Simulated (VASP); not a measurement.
# RbBr (Fm-3m) in VASP: a series of runs

Runs on RbBr. Level: PBE+D3(BJ). Tasks: single point, relaxation of cell and atoms.

All numbers are computed with VASP 6.6.1; they aren't measurements. Logs are shortened: lines on timing, memory, paths and dates and some standing lists are left out, and cuts for length are marked.

### 1 The crystal as given

The structure is cubic, space group Fm-3m (No. 225). Conventional cell: a = 6.886 Å, b = 6.886 Å, c = 6.886 Å, α = 90.00°, β = 90.00°, γ = 90.00°. Rb (site symmetry m-3m) is surrounded by 6 Br at 3.44 Å. Br (site symmetry m-3m) is surrounded by 6 Rb at 3.44 Å.

### 2 Single point, PBE+D3(BJ)

INCAR

```
SYSTEM = RbBr
ALGO = Normal
EDIFF = 1E-7
ENCUT = 520
GGA = PE
ISIF = 2
ISMEAR = 0
IVDW = 12
LASPH = .TRUE.
LCHARG = .FALSE.
LREAL = .FALSE.
LWAVE = .FALSE.
NBANDS = 15
NELM = 100
PREC = Accurate
SIGMA = 0.02
```

KPOINTS

```
k-points
0
G
  6 6 6
  0 0 0
```

POSCAR

```
RbBr
1.0
    0.0000000000      3.4429044413      3.4429044413
    3.4429044413      0.0000000000      3.4429044413
    3.4429044413      3.4429044413      0.0000000000
Rb Br
1 1
Direct
    0.0000000000      0.0000000000      0.0000000000
    0.5000000000      0.5000000000      0.5000000000
```

Potentials or basis: VASP PAW PBE potentials, release 64 (Rb_sv, Br).

Command:

```bash
$ cat potpaw_PBE.64/Rb_sv/POTCAR potpaw_PBE.64/Br/POTCAR > POTCAR
$ mpirun -np 1 vasp_std > vasp.out
```

OUTCAR:

```text
SYSTEM = RbBr
   EDIFF = 1E-7
   ENCUT = 520
   GGA = PE
   ISIF = 2
   ISMEAR = 0
   IVDW = 12
   LASPH = .TRUE.
   LREAL = .FALSE.
   NELM = 100
   PREC = Accurate
 IVDW          = 12

 ion  position               nearest neighbor table
   1  0.000  0.000  0.000-   2 3.44   2 3.44   2 3.44   2 3.44   2 3.44   2 3.44
   2  0.500  0.500  0.500-   1 3.44   1 3.44   1 3.44   1 3.44   1 3.44   1 3.44

  LATTYP: Found a face centered cubic cell.
 ALAT       =     6.8858088826

  Lattice vectors:

 A1 = (   0.0000000000,   3.4429044413,   3.4429044413)
 A2 = (   3.4429044413,   0.0000000000,   3.4429044413)
 A3 = (   3.4429044413,   3.4429044413,   0.0000000000)

Analysis of symmetry for initial positions (statically):
=====================================================================
 Subroutine PRICEL returns:
 Original cell was already a primitive cell.

 Routine SETGRP: Setting up the symmetry group for a
 face centered cubic supercell.

 Subroutine GETGRP returns: Found 48 space group operations
 (whereof 48 operations were pure point group operations)
 out of a pool of 48 trial point group operations.

The static configuration has the point symmetry O_h .

Analysis of symmetry for dynamics (positions and initial velocities):
=====================================================================
 Subroutine PRICEL returns:
 Original cell was already a primitive cell.

 Routine SETGRP: Setting up the symmetry group for a
 face centered cubic supercell.

 Subroutine GETGRP returns: Found 48 space group operations
 (whereof 48 operations were pure point group operations)
 out of a pool of 48 trial point group operations.

The dynamic configuration has the point symmetry O_h .

 Subroutine INISYM returns: Found 48 space group operations
 (whereof 48 operations are pure point group operations),
 and found     1 'primitive' translations

----------------------------------------------------------------------------------------

                                     Primitive cell

  volume of cell :      81.6216

  direct lattice vectors                    reciprocal lattice vectors
     0.000000000  3.442904441  3.442904441    -0.145226221  0.145226221  0.145226221
     3.442904441  0.000000000  3.442904441     0.145226221 -0.145226221  0.145226221
     3.442904441  3.442904441  0.000000000     0.145226221  0.145226221 -0.145226221

  length of vectors
     4.869002155  4.869002155  4.869002155     0.251539193  0.251539193  0.251539193

  position of ions in fractional coordinates (direct lattice)
     0.000000000  0.000000000  0.000000000
     0.500000000  0.500000000  0.500000000

  ion indices of the primitive-cell ions
   primitive index   ion index
                 1           1
                 2           2

----------------------------------------------------------------------------------------

 KPOINTS: k-points

Automatic generation of k-mesh.
 Grid dimensions read from file:
 generate k-points for:    6    6    6

 Generating k-lattice:

  Cartesian coordinates                     Fractional coordinates (reciprocal lattice)
    -0.024204370  0.024204370  0.024204370     0.166666667  0.000000000  0.000000000
     0.024204370 -0.024204370  0.024204370     0.000000000  0.166666667  0.000000000
     0.024204370  0.024204370 -0.024204370     0.000000000  0.000000000  0.166666667

  Length of vectors
     0.041923199  0.041923199  0.041923199

  Shift w.r.t. Gamma in fractional coordinates (k-lattice)
     0.000000000  0.000000000  0.000000000

 Subroutine IBZKPT returns following result:
 ===========================================

 Found     16 irreducible k-points:

 Following reciprocal coordinates:
            Coordinates               Weight
  0.000000  0.000000  0.000000      1.000000
  0.166667  0.000000  0.000000      8.000000
  0.333333  0.000000  0.000000      8.000000
  0.500000  0.000000  0.000000      4.000000
  0.166667  0.166667  0.000000      6.000000
  0.333333  0.166667  0.000000     24.000000
[... 8 lines left out ...]
 -0.333333  0.333333  0.166667     24.000000
 -0.333333  0.500000  0.166667     12.000000
   k-points           NKPTS =     16   k-points in BZ     NKDIM =     16   number of bands    NBANDS=     15
   number of dos      NEDOS =    301   number of ions     NIONS =      2
   total plane-waves  NPLWV =  46656
   dimension x,y,z NGX =    36 NGY =   36 NGZ =   36
   dimension x,y,z NGXF=    72 NGYF=   72 NGZF=   72
   ions per type =               1   1
   NGX,Y,Z   is equivalent  to a cutoff of  12.29, 12.29, 12.29 a.u.
   NGXF,Y,Z  is equivalent  to a cutoff of  24.58, 24.58, 24.58 a.u.
 SYSTEM =  RbBr
   PREC   = accura    normal or accurate (medium, high low for compatibility)
   ISTART =      0    job   : 0-new  1-cont  2-samecut
   ICHARG =      2    charge: 1-file 2-atom 10-const
   ISPIN  =      1    spin polarized calculation?
   LNONCOLLINEAR =      F non collinear calculations
   LSORBIT =      F    spin-orbit coupling
   LASPH  =      T    aspherical Exc in radial PAW
   ENCUT  =  520.0 eV  38.22 Ry    6.18 a.u.   9.05  9.05  9.05*2*pi/ulx,y,z
   NELM   =    100;   NELMIN=  2; NELMDL= -5     # of ELM steps
   EDIFF  = 0.1E-06   stopping-criterion for ELM
   LREAL  =      F    real-space projection
   EDIFFG = 0.1E-05   stopping-criterion for IOM
   NSW    =      0    number of steps for IOM
   IBRION =     -1    ionic relax: 0-MD 1-quasi-New 2-CG
   NFREE  =      0    steps in history (QN), initial steepest desc. (CG)
   ISIF   =      2    stress and relaxation
   ISYM   =      2    0-nonsym 1-usesym 2-fastsym
   POTIM  = 0.5000    time-step for ionic-motion
   TEBEG  =    0.0;   TEEND  =   0.0 temperature during run
   PSTRESS=    0.0 pullay stress
   NELECT =      16.0000    total number of electrons
   NUPDOWN=      -1.0000    fix difference up-down
   EMIN   =  10.00;   EMAX   =-10.00  energy-range for DOS
   EFERMI =   0.00;   METHOD = LEGACY
   ISMEAR =     0;   SIGMA  =   0.02  broadening in eV -4-tet -1-fermi 0-gaus
   EFERMI_NEDOS =   21; number of points for ismear=-14 and -15
   IALGO  =     38    algorithm
   IMIX   =      4    mixing-type and parameters
     AMIX     =   0.40;   BMIX     =  1.00
     AMIX_MAG =   1.60;   BMIX_MAG =  1.00
  volume/ion in A,a.u.               =      40.81       275.40
  Fermi-wavevector in a.u.,A,eV,Ry     =   0.950999  1.797127 12.305085  0.904398
  Thomas-Fermi vector in A             =   2.079428
   LORBIT       =      0    0 simple, 1 ext, 2 COOP (PROOUT), +10 PAW based schemes
   GGA     = PE    functional components
   LHFCALC =     F    Hartree Fock is set to
   AEXX    =    0.0000 exact exchange contribution
   IVDW    =    12    specifies the selected vdW correction
   LEPSILON=     F    determine dielectric tensor
   LRPA    =     F    only Hartree local field effects (RPA)
 non-spin polarized calculation
 Gauss-broadening in eV      SIGMA  =   0.02
  energy-cutoff  :      520.00
  volume of cell :       81.62
 maximum number of plane-waves:      2215
   NGX = 19   NGY = 19   NGZ = 19

 number of electron      15.9999998 magnetization

 Free energy of the ion-electron system (eV)
  ---------------------------------------------------
  ext. energy  EPLUGINS =         0.00000000
  ---------------------------------------------------
  free energy    TOTEN  =        -6.10379081 eV

  energy without entropy =       -6.10379081  energy(sigma->0) =       -6.10379081

 E-fermi :  -1.7165     XC(G=0):  -7.1787

 val. band max:       -1.8045517512   @ k =   0.0000   0.0000   0.0000
 cond. band min:       2.5229484663   @ k =   0.0000   0.0000   0.0000
 fundamental gap:      4.3275002175
 Fermi energy:        -1.7165143579

 k-point     1 :       0.0000    0.0000    0.0000
  band No.  band energies     occupation
      1     -26.2477      2.00000
      2     -13.9719      2.00000
      3     -10.3234      2.00000
      4     -10.3234      2.00000
      5     -10.3234      2.00000
      6      -1.8046      2.00000
      7      -1.8046      2.00000
      8      -1.8046      2.00000
      9       2.5229      0.00000
     10       5.4711      0.00000
     11       5.4711      0.00000
     12       5.4711      0.00000
     13       6.3497      0.00000
     14       6.3497      0.00000
     15       9.1563      0.00000

 k-point     2 :       0.1667    0.0000    0.0000
  band No.  band energies     occupation
      1     -26.2455      2.00000
      2     -13.9818      2.00000
      3     -10.3253      2.00000
      4     -10.3253      2.00000
      5     -10.3123      2.00000
      6      -2.1011      2.00000
      7      -1.8960      2.00000
      8      -1.8960      2.00000
      9       3.1537      0.00000
     10       5.3371      0.00000
     11       5.7951      0.00000
     12       5.7951      0.00000
     13       6.7477      0.00000
     14       6.7477      0.00000
     15      10.1372      0.00000

 k-point     3 :       0.3333    0.0000    0.0000
  band No.  band energies     occupation
      1     -26.2411      2.00000
      2     -14.0015      2.00000
      3     -10.3290      2.00000
      4     -10.3290      2.00000
      5     -10.2904      2.00000
      6      -2.5721      2.00000
      7      -2.0674      2.00000
      8      -2.0674      2.00000
      9       4.3965      0.00000
     10       5.4744      0.00000
     11       6.6967      0.00000
     12       6.6967      0.00000
     13       7.7432      0.00000
     14       7.7432      0.00000
     15       9.6982      0.00000

 k-point     4 :       0.5000    0.0000    0.0000
  band No.  band energies     occupation
      1     -26.2389      2.00000
      2     -14.0112      2.00000
      3     -10.3308      2.00000
      4     -10.3308      2.00000
      5     -10.2795      2.00000
      6      -2.7703      2.00000
      7      -2.1480      2.00000
      8      -2.1480      2.00000
      9       4.9737      0.00000
     10       5.8639      0.00000
     11       7.6418      0.00000
     12       7.6418      0.00000
     13       8.3157      0.00000
     14       8.3157      0.00000
     15       8.9939      0.00000
[... 163 lines left out ...]
 k-point    14 :       0.5000    0.3333    0.1667
  band No.  band energies     occupation
      1     -26.2384      2.00000
      2     -13.9695      2.00000
      3     -10.3981      2.00000
      4     -10.3758      2.00000
      5     -10.3177      2.00000
      6      -2.4725      2.00000
      7      -2.1115      2.00000
      8      -2.0293      2.00000
      9       4.7435      0.00000
     10       5.0202      0.00000
     11       6.9766      0.00000
     12       7.6195      0.00000
     13       7.7301      0.00000
     14       8.0471      0.00000
     15       9.0598      0.00000

 k-point    15 :      -0.3333    0.3333    0.1667
  band No.  band energies     occupation
      1     -26.2370      2.00000
      2     -13.9628      2.00000
      3     -10.4161      2.00000
      4     -10.4082      2.00000
      5     -10.3068      2.00000
      6      -2.4328      2.00000
      7      -2.1495      2.00000
      8      -2.1250      2.00000
      9       5.2076      0.00000
     10       5.4224      0.00000
     11       6.6861      0.00000
     12       6.9448      0.00000
     13       8.3545      0.00000
     14       9.0414      0.00000
     15       9.0942      0.00000

 k-point    16 :      -0.3333    0.5000    0.1667
  band No.  band energies     occupation
      1     -26.2364      2.00000
      2     -13.9397      2.00000
      3     -10.4698      2.00000
      4     -10.4176      2.00000
      5     -10.3279      2.00000
      6      -2.2184      2.00000
      7      -2.2070      2.00000
      8      -2.0657      2.00000
      9       4.5069      0.00000
     10       6.0041      0.00000
     11       6.1478      0.00000
     12       7.0829      0.00000
     13       8.1366      0.00000
     14       9.0030      0.00000
     15       9.4679      0.00000

------------------------ aborting loop because EDIFF is reached ----------------------------------------

 Edisp (eV)   -0.38521

 E8    (eV) :    -0.1886

  FORCE on cell =-STRESS in cart. coord.  units (eV):
  Direction    XX          YY          ZZ          XY          YZ          ZX
  --------------------------------------------------------------------------------------
  -------------------------------------------------------------------------------------
  Total       0.01452     0.01452     0.01452    -0.00000     0.00000    -0.00000
  in kB       0.28504     0.28504     0.28504    -0.00000     0.00000    -0.00000
  external pressure =        0.29 kB  Pullay stress =        0.00 kB

 VOLUME and BASIS-vectors are now :
 -----------------------------------------------------------------------------
  energy-cutoff  :      520.00
  volume of cell :       81.62
      direct lattice vectors                 reciprocal lattice vectors
     0.000000000  3.442904441  3.442904441    -0.145226221  0.145226221  0.145226221
     3.442904441  0.000000000  3.442904441     0.145226221 -0.145226221  0.145226221
     3.442904441  3.442904441  0.000000000     0.145226221  0.145226221 -0.145226221

 POSITION                                       TOTAL-FORCE (eV/Angst)
 -----------------------------------------------------------------------------------
      0.00000      0.00000      0.00000         0.000000      0.000000     -0.000000
      3.44290      3.44290      3.44290        -0.000000     -0.000000      0.000000
 -----------------------------------------------------------------------------------
    total drift:                                0.000000      0.000000      0.000000

  FREE ENERGIE OF THE ION-ELECTRON SYSTEM (eV)
  ---------------------------------------------------
  free  energy   TOTEN  =        -6.4889973632 eV

  energy  without entropy=       -6.4889973632  energy(sigma->0) =       -6.48899736
```

Wall time 14 s (1 thread of Intel Xeon Platinum 8559C (Emerald Rapids), shared host); peak memory 0.21 GiB.

What came out:

- Free energy: -6.4890 eV
- Pressure: 0.0 GPa
- Band gap on the k mesh: 4.33 eV, direct
- Dispersion energy per atom: -0.193 eV

### 3 Relaxation of cell and atoms, PBE+D3(BJ)

This run uses another cell than the first one, of 40.65 Å³/atom, 0.996 times its volume.

INCAR

```
PREC     = Accurate       # precision mode
ENCUT    = 600            # plane-wave cutoff, eV
EDIFF    = 1E-7           # SCF threshold, eV
ISMEAR   = 0              # smearing method
SIGMA    = 0.02           # smearing width, eV
LREAL    = F              # projectors in reciprocal space
LASPH    = T              # aspherical terms in the spheres
NELM     = 60             # most SCF steps
ALGO     = Normal         # electronic algorithm
ISIF     = 3              # what is computed and relaxed
LWAVE    = F              # write WAVECAR
LCHARG   = F              # write CHGCAR
GGA      = PE             # functional
IVDW     = 12             # dispersion correction
IBRION   = 2              # ionic algorithm
NSW      = 80             # ionic steps
EDIFFG   = -0.005         # ionic threshold
```

KPOINTS

```
Automatic mesh
0
Gamma
  6 6 6
```

POSCAR

```
RbBr
1.0
    0.0000000000      3.4384000000      3.4384000000
    3.4384000000      0.0000000000      3.4384000000
    3.4384000000      3.4384000000      0.0000000000
Rb Br
1 1
Direct
    0.0000000000      0.0000000000      0.0000000000
    0.5000000000      0.5000000000      0.5000000000
```

Potentials or basis: VASP PAW PBE potentials, release 64 (Rb_sv, Br).

Command:

```bash
$ cat potpaw_PBE.64/Rb_sv/POTCAR potpaw_PBE.64/Br/POTCAR > POTCAR
$ mpirun -np 1 vasp_std > vasp.out
```

It took 33 s on 1 thread of Intel Xeon Platinum 8559C (Emerald Rapids), shared host; peak memory 0.26 GiB.

The run converged. Its results:

```yaml
Free_energy: -6.4889 eV
Relaxed_volume: 40.90 Å³/atom
Relaxed_cell: a = 4.873 Å, b = 4.873 Å, c = 4.873 Å, α = 60.00°, β = 60.00°, γ = 60.00°
Space_group_after_relaxing_to_0.05_Å: Fm-3m (No. 225)
Energy_gained_by_relaxing: 0.1 meV/atom
Ionic_steps: 3
Pressure_after_relaxing: 0.0 GPa
Band_gap_on_the_k_mesh: 4.32 eV, direct
Dispersion_energy_per_atom: -0.192 eV
```

The path:
```tsv
step	energy change (eV)	largest force (eV/Å)	pressure (GPa)	volume (Å³)
1	0.0000	0.0000	0.08	81.30
2	-0.0001	0.0000	0.04	81.55
3	-0.0001	0.0000	0.00	81.80
```

Final structure:
```
Rb Br
1.0
     0.00000    3.44542    3.44542
     3.44542    0.00000    3.44542
     3.44542    3.44542    0.00000
Rb Br
1 1
Direct
  0.00000 0.00000 0.00000
  0.50000 0.50000 0.50000
```

Levels at points of the mesh, in eV from the valence-band top:
```
           k point  band 6  band 7  band 8  band 9  band 10  band 11
(0.00, 0.00, 0.00)    0.00    0.00    0.00    4.32     7.27     7.27
(0.50, 0.00, 0.00)   -0.96   -0.34   -0.34    6.77     7.66     9.44
(0.50, 0.50, 0.00)   -0.47   -0.16   -0.16    5.63     7.07     9.12
```

As with any semilocal functional, this PBE gap is likely too small. Zero-point motion and thermal expansion aren't in these numbers.
